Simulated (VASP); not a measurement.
ZrB:

```
Zr B
1.0
     0.00000    2.32500    2.32500
     2.32500    0.00000    2.32500
     2.32500    2.32500    0.00000
Zr B
1 1
Direct
  0.00000 0.00000 0.00000
  0.50000 0.50000 0.50000
```

- Program: VASP 6.6.1
- Task: relaxation of cell and atoms
- Functional: LDA
- Potentials or basis: VASP PAW LDA potentials, release 64 (Zr_sv, B)
- Cutoff: 600 eV
- k mesh: 10 × 10 × 10
- Occupations: fermi-dirac, width 0.05 eV
- Spin: no spin polarisation
- Hubbard terms: Zr d U = 6.0 eV

At the start: pressure 45.5 GPa; volume 12.57 Å³/atom.

Q: Where does the relaxation end?

A: Over 20 steps the energy falls by 327.7 meV/atom and the volume is 15.27 Å³/atom (+21.5 %); space group Fm-3m (No. 225, to 0.1 Å) before and after.

The path:
| step | energy change (eV) | largest force (eV/Å) | pressure (GPa) | volume (Å³) |
| --- | --- | --- | --- | --- |
| 1 | 0.0000 | 0.0000 | 45.46 | 25.14 |
| 2 | 0.3747 | 0.0000 | -26.30 | 40.47 |
| 3 | -0.6529 | 0.0000 | -2.03 | 30.92 |
| 4 | -0.6553 | 0.0000 | -0.38 | 30.60 |
| 5 | -0.6553 | 0.0000 | 0.22 | 30.48 |
| 6 | -0.6553 | 0.0000 | 0.24 | 30.48 |
| 7 | -0.6553 | 0.0000 | 0.25 | 30.48 |
| 8 | -0.6553 | 0.0000 | 0.23 | 30.48 |
| 9 | -0.6553 | 0.0000 | 0.23 | 30.48 |
| 10 | -0.6553 | 0.0000 | 0.22 | 30.48 |
| 11 | -0.6553 | 0.0000 | 0.22 | 30.48 |
| 12 | -0.6553 | 0.0000 | 0.22 | 30.48 |
| 13 | -0.6553 | 0.0000 | 0.22 | 30.48 |
| 14 | -0.6553 | 0.0000 | 0.23 | 30.48 |
| 15 | -0.6553 | 0.0000 | 0.23 | 30.48 |
| 16 | -0.6553 | 0.0000 | 0.23 | 30.48 |
| 17 | -0.6553 | 0.0000 | 0.19 | 30.49 |
| 18 | -0.6554 | 0.0000 | 0.16 | 30.49 |
| 19 | -0.6554 | 0.0000 | 0.11 | 30.51 |
| 20 | -0.6554 | 0.0000 | -0.06 | 30.54 |

Final structure:
```xyz
2
Lattice="0.0000 2.4808 2.4808 2.4808 0.0000 2.4808 2.4808 2.4808 0.0000" Properties=species:S:1:pos:R:3 pbc="T T T"
Zr    0.0000    0.0000    0.0000
B     2.4808    2.4808    2.4808
```

Caveat: the volume moved by over 15 % at a fixed basis, so the end points are rough; an odd number of electrons without spin polarisation forces a metal; a magnetic or distorted state may lie lower; U without spin polarisation on a metal has little footing; the U is typed as a test and isn't derived for this compound.

The LDA+U cell relaxation behind this (2 atoms in its input) took 3.2 min on one MPI rank of Intel Xeon 8259CL. Command: `mpirun -np 1 vasp_std > vasp.out`. The host was shared with other jobs.
